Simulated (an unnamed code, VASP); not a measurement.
# Cross-check of GaAs between VASP and the unnamed code

Aim: how closely do two programs agree when they are given the same cell, functional and k mesh? The cell is taken from a series of runs on this material, whose earlier steps may have relaxed, scaled, displaced or heated it; both programs get it as it stands.

Main program and level: unnamed code; plane waves, with VASP 6.6.1 beside it; LDA.

## (1) Starting point

Symmetry: F-43m, No. 216, cubic system. Conventional cell: a = 5.603 Å, b = 5.603 Å, c = 5.603 Å, α = 90.00°, β = 90.00°, γ = 90.00°. Nearest to Ga lie 4 As at 2.43 Å. As has 4 Ga at 2.43 Å nearest. Farther neighbours are not listed.

## (2) the unnamed code: zone-centre phonons, LDA

The unnamed code runs on its PAW soft_1 files.

Second derivatives magnify differences that forces hide, and they need a tight electronic threshold.

File input.yaml:

```yaml
crystal:
  lattice:
    - [0.0, 2.8015629863, 2.8015629863]
    - [2.8015629863, 0.0, 2.8015629863]
    - [2.8015629863, 2.8015629863, 0.0]
  atoms:
    - { symbol: Ga, position: [0.0, 0.0, 0.0] }
    - { symbol: As, position: [0.75, 0.75, 0.75] }
total_charge: 0.004398
kpoints:
  mp_grid: { grid: [30, 30, 30] }
hamiltonian:
  xc: lda
  pseudopotentials: { kind: paw, paw: { folder: soft_1 }, xc_functional: pbe }
scf:
  occupations: { method: fermi_dirac, width: 0.03 }
output:
  eigenvalues: true
phonons:
  method: dfpt
```

Command:

```bash
$ dft run input.yaml --threads 8 --pin off --max-ram 16384MiB --backend cpu --events-out ev --progress --plain --runs-dir out
```

Numbers of over 12 decimals in the logs are rounded to 6 here.

Output:

```text
zone centre: on kpoints.mp_grid the ground state, and the responses unless they are solved on pairs of k-points, stand on 1992 of the mesh's 27000 k-points, reduced under 8 symmetry operations, with k and −k counted as one. Each operation leaves every solved displacement unchanged or reverses it
Engine: dft, aarch64-unknown-linux-gnu
Pseudopotentials: kind: paw
Pseudopotential: Ga, paw, valence charge 13, recommended cutoff 420 eV (normal), soft_1/Ga.paw
Pseudopotential: As, paw, valence charge 15, recommended cutoff 420 eV (normal), soft_1/As.paw
Functional definition: SPW92
  exchange = slater_x
  correlation = pw_c
Crystal: 2 atoms, lattice volume = 43.978 Å³
Basis set: ecut = 420 eV, 869 PW (Γ), exchange–correlation on 54×54×54 points (8 copies of the dense FFT grid, shifted against one another)
Bands: 18, of which v1, the nominal top of the filled ones, is band 14 counted from 1 (13 counted from 0)
Symmetry: 24 space group operations
k-points: 1992 of 27000 (irreducible under 8 space group operations, time reversal used)
Non-local potential: Ga, projectors of the file, l = 0: 2, l = 1: 2, l = 2: 3, l = 3: 1
Non-local potential: As, projectors of the file, l = 0: 2, l = 1: 2, l = 2: 3, l = 3: 1
PAW form: soft (Blöchl's): semilocal exchange-correlation on the pseudo side does not see the compensation charge
PAW frozen core: Ga, regenerated for the run's functional, and the local potential with it (the file was generated under x = pbe(κ = 0.804, μ = 0.219515), c = pbe(β = 0.066725))
PAW frozen core: As, regenerated for the run's functional, and the local potential with it (the file was generated under x = pbe(κ = 0.804, μ = 0.219515), c = pbe(β = 0.066725))
PAW one-centre angular grid: Ga, 590 points (default); XC on 64 Gauss nodes
PAW one-centre angular grid: As, 590 points (default); XC on 64 Gauss nodes
Initial density: superposition of atomic densities (chi_scale 0.1, normalization cell, long waves kept (reshape's long-wave potential 0.00 eV rms))
Initial wavefunctions: pseudopotential atomic-orbital guess
Functional: x = slater, c = lda
SCF iter   1: F=—  HF=-8481.498700 eV  |F-HF|=—  |Δ(HF+E_count)|=         —  Δρ=4.26e-2  dr2=5.02e-1  ethr=3.10e-3  ⟨swp⟩=5.9  Hψ=175681  notcnv=0
preconditioner: auto → Kerker (q_TF=auto, 2.530 Å⁻¹)  [metal: Δε(μ)=0.036 eV  Ē_g=15.897 eV  σ=0.030 eV  W_gap=0.28  n_scr=14 (ndim 8)  ℏωp=23.8 eV  f_vac=0.000  D(μ)=0.08/eV (n_scr^D=0)]
SCF iter   2: F=—  HF=-8481.420732 eV  |F-HF|=—  |Δ(HF+E_count)|=   7.80e-2  Δρ=2.55e-2  dr2=2.27e-1  ethr=1.79e-3  ⟨swp⟩=2.0  Hψ=59742  notcnv=0
SCF iter   3: F=—  HF=-8481.345858 eV  |F-HF|=—  |Δ(HF+E_count)|=   7.49e-2  Δρ=4.18e-3  dr2=1.53e-2  ethr=8.12e-4  ⟨swp⟩=3.0  Hψ=51440  notcnv=0
SCF iter   4: F=—  HF=-8481.345600 eV  |F-HF|=—  |Δ(HF+E_count)|=   2.58e-4  Δρ=4.23e-3  dr2=5.46e-3  ethr=5.46e-5  ⟨swp⟩=2.4  Hψ=63125  notcnv=0
SCF iter   5: F=—  HF=-8481.342439 eV  |F-HF|=—  |Δ(HF+E_count)|=   3.16e-3  Δρ=8.84e-4  dr2=3.70e-4  ethr=1.95e-5  ⟨swp⟩=2.0  Hψ=61760  notcnv=0
SCF iter   6: F=—  HF=-8481.342552 eV  |F-HF|=—  |Δ(HF+E_count)|=   1.12e-4  Δρ=2.89e-4  dr2=1.53e-5  ethr=1.32e-6  ⟨swp⟩=2.0  Hψ=62953  notcnv=0
SCF iter   7: F=—  HF=-8481.342564 eV  |F-HF|=—  |Δ(HF+E_count)|=   1.25e-5  Δρ=9.32e-5  dr2=3.01e-6  ethr=5.48e-8  ⟨swp⟩=2.0  Hψ=63747  notcnv=0
SCF iter   8: F=—  HF=-8481.342560 eV  |F-HF|=—  |Δ(HF+E_count)|=   4.72e-6  Δρ=5.27e-5  dr2=7.77e-7  ethr=1.08e-8  ⟨swp⟩=2.0  Hψ=63841  notcnv=0
SCF iter   9: F=—  HF=-8481.342560 eV  |F-HF|=—  |Δ(HF+E_count)|=   9.13e-8  Δρ=7.47e-6  dr2=2.22e-8  ethr=2.78e-9  ⟨swp⟩=2.0  Hψ=61782  notcnv=0
SCF iter  10: F=—  HF=-8481.342560 eV  |F-HF|=—  |Δ(HF+E_count)|=   2.38e-8  Δρ=1.96e-6  dr2=2.81e-9  ethr=7.93e-11  ⟨swp⟩=2.0  Hψ=63737  notcnv=0
SCF iter  11: F=—  HF=-8481.342560 eV  |F-HF|=—  |Δ(HF+E_count)|=   1.14e-9  Δρ=6.25e-7  dr2=3.38e-10  ethr=1.00e-11  ⟨swp⟩=2.2  Hψ=47100  notcnv=0
SCF iter  12: F=—  HF=-8481.342560 eV  |F-HF|=—  |Δ(HF+E_count)|=  6.55e-11  Δρ=1.45e-7  dr2=1.35e-11  ethr=1.21e-12  ⟨swp⟩=1.3  Hψ=36427  notcnv=0
SCF iter  13: F=-8481.342560 eV  HF=-8481.342560 eV  |F-HF|=3.64e-12  |Δ(HF+E_count)|=  1.82e-12  Δρ=2.85e-8  dr2=3.27e-13  ethr=1.00e-12  ⟨swp⟩=5.1  Hψ=156042  notcnv=0
SCF 1 converged in 13 iterations: F = -8481.342560 eV  dr2 = 3.27e-13
  greatest PAW one-centre occupation: 0.999 electrons in one spin orbital (limit 2), on the As atom at site 1 (counted from 0), in its partial waves of l = 2
DFPT response loops at Γ: preconditioner auto → Kerker (q_TF=auto, 2.530 Å⁻¹) (partly filled bands, converged f_vac=0.067); β = 1.00, the filter's whole step (`scf.mixing.beta` (0.50) is not read by the response loops under this deck's `scf.mixing.preconditioner`; to damp them name `kerker` or `kerker_dos`, under which they read `scf.mixing.beta`, and type it under 1.00, their step now; both keys bind the ground state too); Broyden in place of MSR1
SCF converged after 13 iterations
Free energy (F): -8481.342560 eV
Harris-Foulkes:  -8481.342560 eV  (|F-HF|=3.64e-12)
Internal energy: -8481.342323 eV  (E = F + TS)
E sigma→0 (E₀):  -8481.342442 eV
Entropy (-TS):   -0.000236 eV (-0.118 meV/atom)
Fermi energy:    7.921553 eV
--- Per-component energies (eV) ---
  E_band       = -322.610256
  E_kinetic    = 211.275929
  E_local      = -3627.855000  (includes V_loc(G=0)·N_el)
  E_nonlocal   = -481.104436
  E_hartree    = 2116.973920
  E_xc         = -133.851819
  E_vxc        = -131.140383  (∫ρ·V_xc dr)
  E_paw        = -3847.497802  (= ΣΔE_a)
  E_vpaw       = -527.733975  (= ΣTr[D̂ρ^β])
  E_aug_tail   = -0.000222  (compensation charges beyond the density's cutoff)
  E_ewald      = -2723.086606
  E_core_change = 3.803710  (= ΣΔE_core)
  E_smearing   = -0.000236  (= −TS)
  E_closure    = 0.000000  (closes the sum)
  E_deformation_potential = 0.062810  (in the stress; not in F)
  Σ components = -8481.342560   (vs F -8481.342560, Δ=0.00e0)
--- Band table (eV; the first three rows and the last of 1992) ---
  k-point 0: bands = [... 10 lower, -5.0054, 7.9717, 7.9717, 7.9717, 8.4636, 11.6711, 11.6711, 11.6711]
  k-point 1: bands = [... 10 lower, -4.9917, 7.5971, 7.9514, 7.9514, 8.7798, 11.6868, 11.7009, 11.7009]
  k-point 2: bands = [... 10 lower, -4.9509, 7.0222, 7.8935, 7.8935, 9.1683, 11.7555, 11.7862, 11.7862]
  k-point 1991: bands = [... 10 lower, -2.3339, 1.1723, 4.2993, 4.4879, 12.4637, 12.5356, 13.5407, 14.0555]
--- Phonons (Γ-DFPT): 2 representative perturbations + reference, on 1992 of 27000 k-points (Σ response iterations 6) ---
  k mesh reduced under 8 symmetry operations, with k and −k counted as one. Each operation leaves every solved displacement unchanged or reverses it
  ASR residual: 2.744e-5 → 0.000e0 eV/Å²; symmetrization residual: 1.535e-6 eV/Å²
  ASR residual per site (eV/Å²): 2.74e-5 5.52e-6
  Γ frequencies (cm⁻¹): 0.00 0.00 0.00 263.57 263.57 263.57
  non-analytic LO–TO correction: not included (Born effective charges unavailable; polar crystals: no LO–TO splitting at Γ)
```

Elapsed: 2.4 min, on 8 threads of Arm Neoverse N1, shared host; peak memory 4.5 GiB.

The column dr2 measures how far the density is from self-consistency, as an energy; F and HF (Harris–Foulkes) agree once it is small.

## (3) VASP: zone-centre phonons, LDA

The same cell, functional (in two slightly different forms), mesh and smearing now go to VASP, with its own data sets.

Lines of VASP's logs that name or quote its potential files are left out.

File INCAR:

```
SYSTEM = GaAs
PREC = Accurate
ENCUT = 500
EDIFF = 1E-08
NELM = 120
ISMEAR = -1
SIGMA = 0.03
LREAL = .FALSE.
ALGO = Normal
GGA = CA
NELECT = 17.995602
NBANDS = 14
LORBIT = 11
LWAVE = .FALSE.
LCHARG = .FALSE.
ISIF = 2
IBRION = 8
LASPH = .TRUE.
GGA_COMPAT = .FALSE.
KPAR = 2
```

File POSCAR:

```
GaAs
1.0
    0.0000000000      2.8015629863      2.8015629863
    2.8015629863      0.0000000000      2.8015629863
    2.8015629863      2.8015629863      0.0000000000
Ga As
1 1
Direct
    0.0000000000      0.0000000000      0.0000000000
    0.7500000000      0.7500000000      0.7500000000
```

File KPOINTS:

```
Automatic mesh
0
Gamma
30 30 30
0 0 0
```

PAW data sets: Ga_d and As (LDA family, release 64).

Command:

```bash
$ mpirun -np 2 vasp_std
```

Output:

```text
[banner, memory and clock lines left out]
running    2 mpi-ranks, on    1 nodes
 distrk:  each k-point on    1 cores,    2 groups
 distr:  one band on    1 cores,    1 groups

 POSCAR found type information on POSCAR GaAs
 POSCAR found :  2 types and       2 ions
 LDA part: xc-table for (Slater(with rela. corr.)+CA(PZ))
 , standard interpolation
 POSCAR, INCAR and KPOINTS ok, starting setup
 FFT: planning ... GRIDC
 FFT: planning ... GRID_SOFT
 FFT: planning ... GRID
 WAVECAR not read
 entering main loop
       N       E                     dE             d eps       ncg     rms          rms(c)
DAV:   1     0.803273883776E+02    0.80327E+02   -0.83723E+03 21450   0.162E+03
DAV:   2    -0.352348401813E+01   -0.83851E+02   -0.80455E+02 23294   0.320E+02
DAV:   3    -0.979163622629E+01   -0.62682E+01   -0.62392E+01 26876   0.723E+01
DAV:   4    -0.989091757912E+01   -0.99281E-01   -0.99247E-01 23930   0.101E+01
DAV:   5    -0.989252513336E+01   -0.16076E-02   -0.16075E-02 27136   0.114E+00BRMIX: very serious problems
 the old and the new charge density differ
 old charge density:    18.00000 new   17.99560
BRMIX: very serious problems
 the old and the new charge density differ
 old charge density:    18.00000 new   17.99560
    0.307E+00
DAV:   6    -0.970582855396E+01    0.18670E+00   -0.23964E-01 32322   0.950E+00    0.180E+00
DAV:   7    -0.966336555053E+01    0.42463E-01   -0.68604E-02 29038   0.215E+00    0.524E-01
DAV:   8    -0.966025256138E+01    0.31130E-02   -0.93178E-03 25670   0.119E+00    0.108E-01
DAV:   9    -0.966022114496E+01    0.31416E-04   -0.75058E-04 25794   0.352E-01    0.431E-02
DAV:  10    -0.966022486167E+01   -0.37167E-05   -0.39839E-05 32380   0.722E-02    0.223E-02
DAV:  11    -0.966022958436E+01   -0.47227E-05   -0.62256E-06 24878   0.394E-02    0.218E-03
DAV:  12    -0.966022948786E+01    0.96493E-07   -0.38486E-07 26742   0.870E-03    0.172E-03
DAV:  13    -0.966022948736E+01    0.50932E-09   -0.66128E-08 26450   0.213E-03
   1 F= -.96602295E+01 E0= -.96601115E+01  d E =-.235922E-03
 Linear response reoptimize wavefunctions to high precision
DAV:   1    -0.966022948742E+01   -0.64574E-10   -0.10795E-09 18154   0.333E-04
DAV:   2    -0.966022948744E+01   -0.23647E-10   -0.16743E-10 12142   0.150E-04
 Linear response DOF=           2
 Linear response progress:
  Degree of freedom:   1/  2
       N       E                     dE             d eps       ncg     rms          rms(c)
RMM:   1    -0.167220239114E+00   -0.16722E+00    0.10875E-01134362   0.916E+00
RMM:   2    -0.165418713728E+00    0.18015E-02   -0.27553E-02198696   0.151E+00    0.455E-02
RMM:   3    -0.165745648524E+00   -0.32693E-03   -0.36876E-03206471   0.444E-01    0.292E-02
RMM:   4    -0.165645731258E+00    0.99917E-04   -0.16426E-03219672   0.190E-01    0.967E-03
RMM:   5    -0.165631449524E+00    0.14282E-04   -0.55281E-05215399   0.433E-02    0.352E-03
RMM:   6    -0.165634792918E+00   -0.33434E-05   -0.10692E-05212490   0.156E-02    0.474E-04
RMM:   7    -0.165633155638E+00    0.16373E-05   -0.31560E-06210891   0.627E-03    0.289E-04
RMM:   8    -0.165632989014E+00    0.16662E-06   -0.22500E-06213927   0.265E-03    0.482E-05
RMM:   9    -0.165633252220E+00   -0.26321E-06   -0.13136E-06214054   0.112E-03    0.232E-05
RMM:  10    -0.165633296708E+00   -0.44487E-07   -0.49306E-07215434   0.499E-04    0.922E-06
RMM:  11    -0.165633195617E+00    0.10109E-06   -0.28068E-07212598   0.223E-04    0.233E-06
RMM:  12    -0.165633181450E+00    0.14167E-07   -0.19879E-07216262   0.108E-04    0.183E-06
RMM:  13    -0.165633193626E+00   -0.12177E-07   -0.10539E-07215137   0.546E-05    0.899E-07
RMM:  14    -0.165633192048E+00    0.15780E-08   -0.60843E-08208282   0.279E-05    0.528E-07
 first order change of Fermi-energy  -0.73438E-05
 force on displaced ion       1 direction 1 :  -9.405  -0.000  -0.000
 Linear response progress:
  Degree of freedom:   2/  2
       N       E                     dE             d eps       ncg     rms          rms(c)
RMM:   1    -0.451632465270E-01   -0.45163E-01    0.60926E-02236619   0.165E+00
RMM:   2    -0.444216397710E-01    0.74161E-03   -0.45819E-03183154   0.449E-01    0.822E-02
RMM:   3    -0.443848060318E-01    0.36834E-04   -0.41977E-04207639   0.143E-01    0.452E-02
RMM:   4    -0.445506779948E-01   -0.16587E-03   -0.70872E-05202728   0.630E-02    0.417E-03
RMM:   5    -0.445532711482E-01   -0.25932E-05   -0.60486E-06212852   0.191E-02    0.245E-03
RMM:   6    -0.445396486195E-01    0.13623E-04   -0.80823E-07201259   0.603E-03    0.634E-04
RMM:   7    -0.445405784961E-01   -0.92988E-06   -0.74831E-08208942   0.219E-03    0.386E-04
RMM:   8    -0.445386626698E-01    0.19158E-05    0.57937E-09206241   0.863E-04    0.418E-05
RMM:   9    -0.445386555611E-01    0.71087E-08   -0.23929E-09210152   0.278E-04    0.194E-05
 first order change of Fermi-energy   0.11010E-03
 force on displaced ion       2 direction 1 :  -9.350   0.000   0.000
 Linear response finished
```

Parts of OUTCAR (step 3):

```text
NELECT = 17.995602

 ion  position               nearest neighbor table
   1  0.000  0.000  0.000-   2 2.43   2 2.43   2 2.43   2 2.43
   2  0.750  0.750  0.750-   1 2.43   1 2.43   1 2.43   1 2.43

  LATTYP: Found a face centered cubic cell.
 ALAT       =     5.6031259726

 Subroutine GETGRP returns: Found 24 space group operations
 (whereof 24 operations were pure point group operations)

The static configuration has the point symmetry T_d .

 Found    752 irreducible k-points:

   k-points           NKPTS =    752   k-points in BZ     NKDIM =    752   number of bands    NBANDS=     14

   dimension x,y,z NGX =    30 NGY =   30 NGZ =   30
   dimension x,y,z NGXF=    60 NGYF=   60 NGZF=   60

   ENCUT  =  500.0 eV  36.75 Ry    6.06 a.u.   7.22  7.22  7.22*2*pi/ulx,y,z

 k-points in reciprocal lattice and weights: Automatic mesh
   0.00000000  0.00000000  0.00000000       0.000
   0.03333333  0.00000000  0.00000000       0.000
   0.06666667  0.00000000  0.00000000       0.000
   0.10000000  0.00000000  0.00000000       0.000
   0.13333333  0.00000000  0.00000000       0.000
   0.16666667  0.00000000  0.00000000       0.000
   0.20000000  0.00000000  0.00000000       0.000
   0.23333333  0.00000000  0.00000000       0.000
   0.26666667  0.00000000  0.00000000       0.000
[...]
-0.26666667  0.46666667  0.23333333       0.001
  -0.26666667  0.50000000  0.23333333       0.000

 average (electrostatic) potential at core
       1 -67.2981       2 -53.5583

  Total        0.0478994      0.0478994      0.0478994      0.0000000      0.0000000     -0.0000000
  in kB        1.7450568      1.7450568      1.7450568      0.0000000      0.0000000     -0.0000000
  external PRESSURE =       1.7450568 kB  Pullay stress =       0.0000000 kB

  energy-cutoff  :      500.00
  volume of cell :       43.98
      direct lattice vectors                 reciprocal lattice vectors
     0.000000000  2.801562986  2.801562986    -0.178471804  0.178471804  0.178471804
     2.801562986  0.000000000  2.801562986     0.178471804 -0.178471804  0.178471804
     2.801562986  2.801562986  0.000000000     0.178471804  0.178471804 -0.178471804

 POSITION                                       TOTAL-FORCE (eV/Angst)
 -----------------------------------------------------------------------------------
      0.00000      0.00000      0.00000         0.000000      0.000000      0.000000
      4.20234      4.20234      4.20234        -0.000000     -0.000000     -0.000000
 -----------------------------------------------------------------------------------
    total drift:                                0.000001      0.000001      0.000000

 Eigenvectors and eigenvalues of the dynamical matrix
 ----------------------------------------------------

   1 f  =    7.966761 THz    50.056635 2PiTHz  265.742537 cm-1    32.947861 meV
             X         Y         Z           dx          dy          dz
      0.000000  0.000000  0.000000    -0.720721    0.000000    0.000000
      4.202344  4.202344  4.202344     0.693225    0.000000    0.000000

   2 f  =    7.966761 THz    50.056635 2PiTHz  265.742537 cm-1    32.947861 meV
             X         Y         Z           dx          dy          dz
      0.000000  0.000000  0.000000     0.000000    0.720721    0.000000
      4.202344  4.202344  4.202344     0.000000   -0.693225    0.000000

   3 f  =    7.966761 THz    50.056635 2PiTHz  265.742537 cm-1    32.947861 meV
             X         Y         Z           dx          dy          dz
      0.000000  0.000000  0.000000     0.000000    0.000000    0.720721
      4.202344  4.202344  4.202344     0.000000    0.000000   -0.693225

   4 f/i=    0.011699 THz     0.073508 2PiTHz    0.390243 cm-1     0.048384 meV
             X         Y         Z           dx          dy          dz
      0.000000  0.000000  0.000000     0.000000   -0.693225    0.000000
      4.202344  4.202344  4.202344     0.000000   -0.720721    0.000000

   5 f/i=    0.011699 THz     0.073508 2PiTHz    0.390243 cm-1     0.048384 meV
             X         Y         Z           dx          dy          dz
      0.000000  0.000000  0.000000    -0.693225    0.000000    0.000000
      4.202344  4.202344  4.202344    -0.720721    0.000000    0.000000

   6 f/i=    0.011699 THz     0.073508 2PiTHz    0.390243 cm-1     0.048384 meV
             X         Y         Z           dx          dy          dz
      0.000000  0.000000  0.000000     0.000000    0.000000   -0.693225
      4.202344  4.202344  4.202344     0.000000    0.000000   -0.720721

 ELASTIC MODULI CONTR FROM IONIC RELAXATION (kBar)
 Direction    XX          YY          ZZ          XY          YZ          ZX
 --------------------------------------------------------------------------------
 XX          -0.0000     -0.0000     -0.0000      0.0000      0.0000      0.0000
 YY          -0.0000     -0.0000     -0.0000      0.0000      0.0000      0.0000
 ZZ          -0.0000     -0.0000     -0.0000     -0.0000      0.0000      0.0000
 XY           0.0000      0.0000     -0.0000   -226.6823      0.0000      0.0000
 YZ           0.0000      0.0000      0.0000      0.0000   -226.6823     -0.0000
 ZX           0.0000      0.0000      0.0000      0.0000     -0.0000   -226.6823
 --------------------------------------------------------------------------------
```

The cell is charged against a uniform background.

## (4) Differences

Known differences besides the potentials themselves: the two LDA forms differ slightly; the cutoff is 420 eV in the unnamed code and 500 eV in VASP; VASP's log shows a relativistic correction to its local exchange, the unnamed code's none. Total energies have different zeros and are not compared.

The two programs side by side:

| quantity | unnamed code | VASP | difference |
| --- | --- | --- | --- |
| optical mode 1 to 3 (cm⁻¹) | 263.6 | 265.7 | -0.82 % |

Modes are paired by rising frequency, not by their patterns, so a pair may set unlike modes beside each other; they are those without the splitting of longitudinal modes. The cell carries a charge of +0.004398 e against a uniform background, so its pressure also hangs on how the neutralising background is counted, and in a defect's cell a gap may be the spacing between its levels.

## (5) Summary of results

```json
{
  "r.m.s. difference of the optical zone-centre modes, each program's sorted by frequency (zone-centre phonons, LDA)": "2.2 cm⁻¹",
  "difference in optical mode 1 to 3 (zone-centre phonons, LDA)": "-0.8 %"
}
```

In words: The r.m.s. difference of the optical zone-centre modes, each program's sorted by frequency is 2.2 cm⁻¹ (zone-centre phonons, LDA). The data sets hold unlike numbers of valence electrons (27.9956 in the unnamed code and 17.9956 in VASP), so part of the differences may come from the potentials. Among the rows given in per cent, the largest difference of the zone-centre phonons, LDA pair is in optical mode 1 to 3, -0.8 %. How closely two codes agree says nothing of how well the functional describes the real material.

[Lines on the potential files, build, host, timing and source positions are cut from VASP's logs without a mark.]

[Logs are printed without paths, hosts, clocks, repeated set-up lines and the standing remarks that a program may print on its own settings, such as how far it seeks lower states.]

[Hosts, paths, dates, database ids (printed as entryN), source tags and the programs' standing remarks are cut or masked in the printed files.]

[VASP runs that did not converge can be left out without a line of their own.]
